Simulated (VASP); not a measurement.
# YTe (R-3m) in VASP: further runs

YTe is run at these levels: PBEsol; tasks: single point.

Program: VASP 6.6.1. These are calculated values, not measurements. Logs are shortened: lines on timing, memory, paths and dates and some standing lists are left out, and cuts for length are marked.

## (1) The cell of the first run

It takes space group R-3m (No. 166, trigonal). Conventional cell: a = 4.831 Å, b = 4.831 Å, c = 8.402 Å, α = 90.00°, β = 90.00°, γ = 120.00°. Within 4.3 Å of Y (site symmetry -3m) lie 8 Te at 3.12 to 4.20 Å and 6 Y at 3.95 Å. Te (site symmetry -3m) has 8 Y at 3.12 to 4.20 Å and 6 Te at 3.95 Å within 4.3 Å.

## (2) Single point, PBEsol

Contents of INCAR:

```
SYSTEM = YTe
ALGO = Normal
EDIFF = 1E-6
ENCUT = 520
GGA = PS
ISIF = 2
ISMEAR = 0
LASPH = .True.
LCHARG = .False.
LREAL = .False.
LWAVE = .False.
NBANDS = 16
NELM = 100
PREC = Accurate
SIGMA = 0.15
```

Contents of KPOINTS:

```
k-points
0
Gamma
  16 16 16
  0 0 0
```

Contents of POSCAR:

```
YTe
1.0
   -0.6604364033      2.7556139584      2.7556139584
    2.7556139584     -0.6604364033      2.7556139584
    2.7556139584      2.7556139584     -0.6604364033
Y Te
1 1
Direct
    0.0000000000      0.0000000000      0.0000000000
    0.5000000000      0.5000000000      0.5000000000
```

Potentials or basis: VASP PAW PBE potentials, release 64 (Y_sv, Te).

Started as:

```sh
$ cat potpaw_PBE.64/Y_sv/POTCAR potpaw_PBE.64/Te/POTCAR > POTCAR
$ mpirun -np 1 vasp_std > vasp.out
```

OUTCAR:

```text
SYSTEM = YTe
   EDIFF = 1E-6
   ENCUT = 520
   GGA = PS
   ISIF = 2
   ISMEAR = 0
   LASPH = .True.
   LREAL = .False.
   NELM = 100
   PREC = Accurate

 ion  position               nearest neighbor table
   1  0.000  0.000  0.000-   2 3.12   2 3.12   2 3.12   2 3.12   2 3.12   2 3.12
   2  0.500  0.500  0.500-   1 3.12   1 3.12   1 3.12   1 3.12   1 3.12   1 3.12

  LATTYP: Found a trigonal (rhomboedric) cell.
 ALAT       =     3.9525931764
 COS(alpha) =     0.2530624440

  Lattice vectors:

 A1 = (  -0.6604364033,   2.7556139584,   2.7556139584)
 A2 = (   2.7556139584,  -0.6604364033,   2.7556139584)
 A3 = (   2.7556139584,   2.7556139584,  -0.6604364033)

Analysis of symmetry for initial positions (statically):
=====================================================================
 Subroutine PRICEL returns:
 Original cell was already a primitive cell.

 Routine SETGRP: Setting up the symmetry group for a
 trigonal (rhombohedral) supercell.

 Subroutine GETGRP returns: Found 12 space group operations
 (whereof 12 operations were pure point group operations)
 out of a pool of 12 trial point group operations.

The static configuration has the point symmetry D_3d.

Analysis of symmetry for dynamics (positions and initial velocities):
=====================================================================
 Subroutine PRICEL returns:
 Original cell was already a primitive cell.

 Routine SETGRP: Setting up the symmetry group for a
 trigonal (rhombohedral) supercell.

 Subroutine GETGRP returns: Found 12 space group operations
 (whereof 12 operations were pure point group operations)
 out of a pool of 12 trial point group operations.

The dynamic configuration has the point symmetry D_3d.

 Subroutine INISYM returns: Found 12 space group operations
 (whereof 12 operations are pure point group operations),
 and found     1 'primitive' translations

----------------------------------------------------------------------------------------

                                     Primitive cell

  volume of cell :      56.6058

  direct lattice vectors                    reciprocal lattice vectors
    -0.660436403  2.755613958  2.755613958    -0.126439846  0.166295885  0.166295885
     2.755613958 -0.660436403  2.755613958     0.166295885 -0.126439846  0.166295885
     2.755613958  2.755613958 -0.660436403     0.166295885  0.166295885 -0.126439846

  length of vectors
     3.952593176  3.952593176  3.952593176     0.267012504  0.267012504  0.267012504

  position of ions in fractional coordinates (direct lattice)
     0.000000000  0.000000000  0.000000000
     0.500000000  0.500000000  0.500000000

  ion indices of the primitive-cell ions
   primitive index   ion index
                 1           1
                 2           2

----------------------------------------------------------------------------------------

 KPOINTS: k-points

Automatic generation of k-mesh.
 Grid dimensions read from file:
 generate k-points for:   16   16   16

 Generating k-lattice:

  Cartesian coordinates                     Fractional coordinates (reciprocal lattice)
    -0.007902490  0.010393493  0.010393493     0.062500000  0.000000000 -0.000000000
     0.010393493 -0.007902490  0.010393493     0.000000000  0.062500000 -0.000000000
     0.010393493  0.010393493 -0.007902490     0.000000000  0.000000000  0.062500000

  Length of vectors
     0.016688282  0.016688282  0.016688282

  Shift w.r.t. Gamma in fractional coordinates (k-lattice)
     0.000000000  0.000000000  0.000000000

 Subroutine IBZKPT returns following result:
 ===========================================

 Found    417 irreducible k-points:

 Following reciprocal coordinates:
            Coordinates               Weight
  0.000000  0.000000  0.000000      1.000000
  0.062500  0.000000  0.000000      6.000000
  0.125000  0.000000  0.000000      6.000000
  0.187500 -0.000000 -0.000000      6.000000
  0.250000  0.000000  0.000000      6.000000
  0.312500  0.000000  0.000000      6.000000
[... 16 lines left out ...]
 -0.125000  0.062500 -0.000000     12.000000
 -0.062500  0.062500  0.000000      6.000000
 [... further k-points ...]
   k-points           NKPTS =    417   k-points in BZ     NKDIM =    417   number of bands    NBANDS=     16
   number of dos      NEDOS =    301   number of ions     NIONS =      2
   total plane-waves  NPLWV =  27000
   dimension x,y,z NGX =    30 NGY =   30 NGZ =   30
   dimension x,y,z NGXF=    60 NGYF=   60 NGZF=   60
   ions per type =               1   1
   NGX,Y,Z   is equivalent  to a cutoff of  12.62, 12.62, 12.62 a.u.
   NGXF,Y,Z  is equivalent  to a cutoff of  25.24, 25.24, 25.24 a.u.
 SYSTEM =  YTe
   PREC   = accura    normal or accurate (medium, high low for compatibility)
   ISTART =      0    job   : 0-new  1-cont  2-samecut
   ICHARG =      2    charge: 1-file 2-atom 10-const
   ISPIN  =      1    spin polarized calculation?
   LNONCOLLINEAR =      F non collinear calculations
   LSORBIT =      F    spin-orbit coupling
   LASPH  =      T    aspherical Exc in radial PAW
   ENCUT  =  520.0 eV  38.22 Ry    6.18 a.u.   7.35  7.35  7.35*2*pi/ulx,y,z
   NELM   =    100;   NELMIN=  2; NELMDL= -5     # of ELM steps
   EDIFF  = 0.1E-05   stopping-criterion for ELM
   LREAL  =      F    real-space projection
   EDIFFG = 0.1E-04   stopping-criterion for IOM
   NSW    =      0    number of steps for IOM
   IBRION =     -1    ionic relax: 0-MD 1-quasi-New 2-CG
   NFREE  =      0    steps in history (QN), initial steepest desc. (CG)
   ISIF   =      2    stress and relaxation
   ISYM   =      2    0-nonsym 1-usesym 2-fastsym
   POTIM  = 0.5000    time-step for ionic-motion
   TEBEG  =    0.0;   TEEND  =   0.0 temperature during run
   PSTRESS=    0.0 pullay stress
   NELECT =      17.0000    total number of electrons
   NUPDOWN=      -1.0000    fix difference up-down
   EMIN   =  10.00;   EMAX   =-10.00  energy-range for DOS
   EFERMI =   0.00;   METHOD = LEGACY
   ISMEAR =     0;   SIGMA  =   0.15  broadening in eV -4-tet -1-fermi 0-gaus
   EFERMI_NEDOS =   21; number of points for ismear=-14 and -15
   IALGO  =     38    algorithm
   IMIX   =      4    mixing-type and parameters
     AMIX     =   0.40;   BMIX     =  1.00
     AMIX_MAG =   1.60;   BMIX_MAG =  1.00
  volume/ion in A,a.u.               =      28.30       191.00
  Fermi-wavevector in a.u.,A,eV,Ry     =   1.096320  2.071745 16.353088  1.201918
  Thomas-Fermi vector in A             =   2.232660
   LORBIT       =      0    0 simple, 1 ext, 2 COOP (PROOUT), +10 PAW based schemes
   GGA     = PS    functional components
   LHFCALC =     F    Hartree Fock is set to
   AEXX    =    0.0000 exact exchange contribution
   IVDW    =     0    specifies the selected vdW correction
   LEPSILON=     F    determine dielectric tensor
   LRPA    =     F    only Hartree local field effects (RPA)
 non-spin polarized calculation
 Gauss-broadening in eV      SIGMA  =   0.15
  energy-cutoff  :      520.00
  volume of cell :       56.61
 maximum number of plane-waves:      1544
 NGX is ok and might be reduce to    30
   NGX = 15   NGY = 15   NGZ = 15

 number of electron      16.9999999 magnetization

 Free energy of the ion-electron system (eV)
  ---------------------------------------------------
  ext. energy  EPLUGINS =         0.00000000
  ---------------------------------------------------
  free energy    TOTEN  =       -12.82046859 eV

  energy without entropy =      -12.80524457  energy(sigma->0) =      -12.81285658

 E-fermi :   6.6916     XC(G=0): -10.0764

 val. band max:        6.6900391754   @ k =  -0.1875  -0.2500   0.0625
 cond. band min:       6.6944326034   @ k =  -0.1250   0.1875   0.0625
 fundamental gap:      0.0043934280
 Fermi energy:         6.6915906682

 k-point     1 :       0.0000    0.0000    0.0000
  band No.  band energies     occupation
      1     -36.8760      2.00000
      2     -16.8736      2.00000
      3     -16.8736      2.00000
      4     -16.8178      2.00000
      5      -6.2964      2.00000
      6       4.5416      2.00000
[... 8 lines left out ...]
     15      13.5521      0.00000
     16      15.5067      0.00000

 k-point     2 :       0.0625    0.0000    0.0000
  band No.  band energies     occupation
      1     -36.8757      2.00000
      2     -16.8779      2.00000
      3     -16.8730      2.00000
      4     -16.8197      2.00000
      5      -6.2641      2.00000
      6       4.2226      2.00000
[... 8 lines left out ...]
     15      13.5780      0.00000
     16      15.0496      0.00000

 k-point     3 :       0.1250    0.0000    0.0000
  band No.  band energies     occupation
      1     -36.8749      2.00000
      2     -16.8915      2.00000
      3     -16.8712      2.00000
      4     -16.8239      2.00000
      5      -6.1701      2.00000
      6       3.5249      2.00000
[... 8 lines left out ...]
     15      13.5108      0.00000
     16      14.3024      0.00000

 k-point     4 :       0.1875   -0.0000   -0.0000
  band No.  band energies     occupation
      1     -36.8737      2.00000
      2     -16.9143      2.00000
      3     -16.8685      2.00000
      4     -16.8274      2.00000
      5      -6.0227      2.00000
      6       2.7505      2.00000
[... 8 lines left out ...]
     15      13.1656      0.00000
     16      13.5296      0.00000
[... 324 lines left out ...]
 k-point    22 :      -0.1875    0.0625   -0.0000
  band No.  band energies     occupation
      1     -36.8733      2.00000
      2     -16.9176      2.00000
      3     -16.8719      2.00000
      4     -16.8294      2.00000
      5      -5.9612      2.00000
      6       2.5817      2.00000
[... 8 lines left out ...]
     15      12.9906      0.00000
     16      13.4799      0.00000

 k-point    23 :      -0.1250    0.0625   -0.0000
  band No.  band energies     occupation
      1     -36.8746      2.00000
      2     -16.8951      2.00000
      3     -16.8740      2.00000
      4     -16.8257      2.00000
      5      -6.1148      2.00000
      6       3.2982      2.00000
[... 8 lines left out ...]
     15      13.5433      0.00000
     16      13.9306      0.00000

 k-point    24 :      -0.0625    0.0625    0.0000
  band No.  band energies     occupation
      1     -36.8754      2.00000
      2     -16.8818      2.00000
      3     -16.8744      2.00000
      4     -16.8215      2.00000
      5      -6.2190      2.00000
      6       3.9126      2.00000
[... 8 lines left out ...]
     15      13.6496      0.00000
     16      14.4643      0.00000

 [... further k-points ...]

------------------------ aborting loop because EDIFF is reached ----------------------------------------

  FORCE on cell =-STRESS in cart. coord.  units (eV):
  Direction    XX          YY          ZZ          XY          YZ          ZX
  --------------------------------------------------------------------------------------
  -------------------------------------------------------------------------------------
  Total       -0.6276565     -0.6276565     -0.6276565      0.5163341      0.5163341      0.5163341
  in kB      -17.7652548    -17.7652548    -17.7652548     14.6143763     14.6143763     14.6143763
  external PRESSURE =     -17.7652548 kB  Pullay stress =       0.0000000 kB

 VOLUME and BASIS-vectors are now :
 -----------------------------------------------------------------------------
  energy-cutoff  :      520.00
  volume of cell :       56.61
      direct lattice vectors                 reciprocal lattice vectors
    -0.660436403  2.755613958  2.755613958    -0.126439846  0.166295885  0.166295885
     2.755613958 -0.660436403  2.755613958     0.166295885 -0.126439846  0.166295885
     2.755613958  2.755613958 -0.660436403     0.166295885  0.166295885 -0.126439846

 POSITION                                       TOTAL-FORCE (eV/Angst)
 -----------------------------------------------------------------------------------
      0.00000      0.00000      0.00000         0.000000      0.000000      0.000000
      2.42540      2.42540      2.42540        -0.000000     -0.000000     -0.000000
 -----------------------------------------------------------------------------------
    total drift:                               -0.000000      0.000000      0.000000

  FREE ENERGIE OF THE ION-ELECTRON SYSTEM (eV)
  ---------------------------------------------------
  free  energy   TOTEN  =       -12.8204685918 eV

  energy  without entropy=      -12.8052445708  energy(sigma->0) =      -12.81285658
```

Wall time 2.5 min (1 thread of Intel Xeon 6975P-C (Granite Rapids), shared host); peak memory 0.53 GiB.

Results:

```
Free energy            : -12.8205 eV
Pressure               : -1.8 GPa
Band gap on the k mesh : zero (an odd number of electrons rules out a gap without spin polarisation)
```

Stress tensor (GPa, compression positive):
```
-1.78  1.46  1.46
 1.46 -1.78  1.46
 1.46  1.46 -1.78
```

Levels at points of the mesh, in eV from the Fermi level:
| k point | band 6 | band 7 | band 8 | band 9 | band 10 | band 11 |
| --- | --- | --- | --- | --- | --- | --- |
| (0.00, 0.00, 0.00) | -2.15 | -2.15 | -1.15 | -0.95 | -0.95 | 0.56 |
| (0.50, 0.00, 0.00) | -6.27 | -3.68 | -2.30 | 0.47 | 1.18 | 2.41 |
| (0.50, 0.50, 0.00) | -4.94 | -3.99 | -1.71 | -1.64 | 0.73 | 1.12 |
| (0.50, 0.50, 0.50) | -5.67 | -4.85 | -4.85 | 0.95 | 2.92 | 3.11 |

Caveat: the PAW data sets were made with another functional, which shifts forces and pressure a little; spin-orbit coupling is left out, which moves the levels of the heavy elements.

## (3) Single point, PBEsol

Contents of INCAR:

```
SYSTEM = YTe
ALGO     = Normal         ! electronic algorithm
EDIFF    = 1E-6           ! SCF threshold, eV
ENCUT    = 520            ! plane-wave cutoff, eV
GGA      = PS             ! functional
ISIF     = 2              ! what is computed and relaxed
ISMEAR   = 0              ! smearing method
LASPH    = .True.         ! aspherical terms in the spheres
LCHARG   = .False.        ! write CHGCAR
LREAL    = .False.        ! projectors in reciprocal space
LWAVE    = .False.        ! write WAVECAR
NBANDS   = 16             ! bands
NELM     = 100            ! most SCF steps
PREC     = Accurate       ! precision mode
SIGMA    = 0.15           ! smearing width, eV
```

KPOINTS is that of step 2.

Contents of POSCAR:

```
YTe
1.0
    0.7428422688      3.4605578862      3.4605578862
    3.4605578862      0.7428422688      3.4605578862
    3.4605578862      3.4605578862      0.7428422688
Y Te
1 1
Direct
    0.0000000000      0.0000000000      0.0000000000
    0.5000000000      0.5000000000      0.5000000000
```

Potentials or basis: VASP PAW PBE potentials, release 64 (Y_sv, Te).

Started as:

```sh
$ cat potpaw_PBE.64/Y_sv/POTCAR potpaw_PBE.64/Te/POTCAR > POTCAR
$ mpirun -np 1 vasp_std > vasp.out
```

Run time: 4.3 min. Hardware: 1 thread of Intel Xeon 6975P-C (Granite Rapids), shared host; peak memory 0.59 GiB.

Results (log left out):

```yaml
Free_energy: -12.7399 eV
Pressure: -0.9 GPa
Band_gap_on_the_k_mesh: zero (an odd number of electrons rules out a gap without spin polarisation)
```

Stress tensor (GPa, compression positive):
```
-0.91 -4.11 -4.11
-4.11 -0.91 -4.11
-4.11 -4.11 -0.91
```

Levels at points of the mesh, in eV from the Fermi level:
```tsv
k point	band 7	band 8	band 9	band 10	band 11	band 12
(0.00, 0.00, 0.00)	-1.81	-0.32	-0.32	0.79	0.79	1.67
(0.50, 0.00, 0.00)	-4.38	-2.57	0.13	1.59	3.64	4.04
(0.50, 0.50, 0.00)	-3.24	-1.61	-1.58	0.89	1.62	2.53
(0.50, 0.50, 0.50)	-1.71	-1.71	0.75	1.87	1.87	3.86
```

Caveat: the PAW data sets were made with another functional, which shifts forces and pressure a little; spin-orbit coupling is left out, which moves the levels of the heavy elements.

(Part 1 of 2 ends here.)
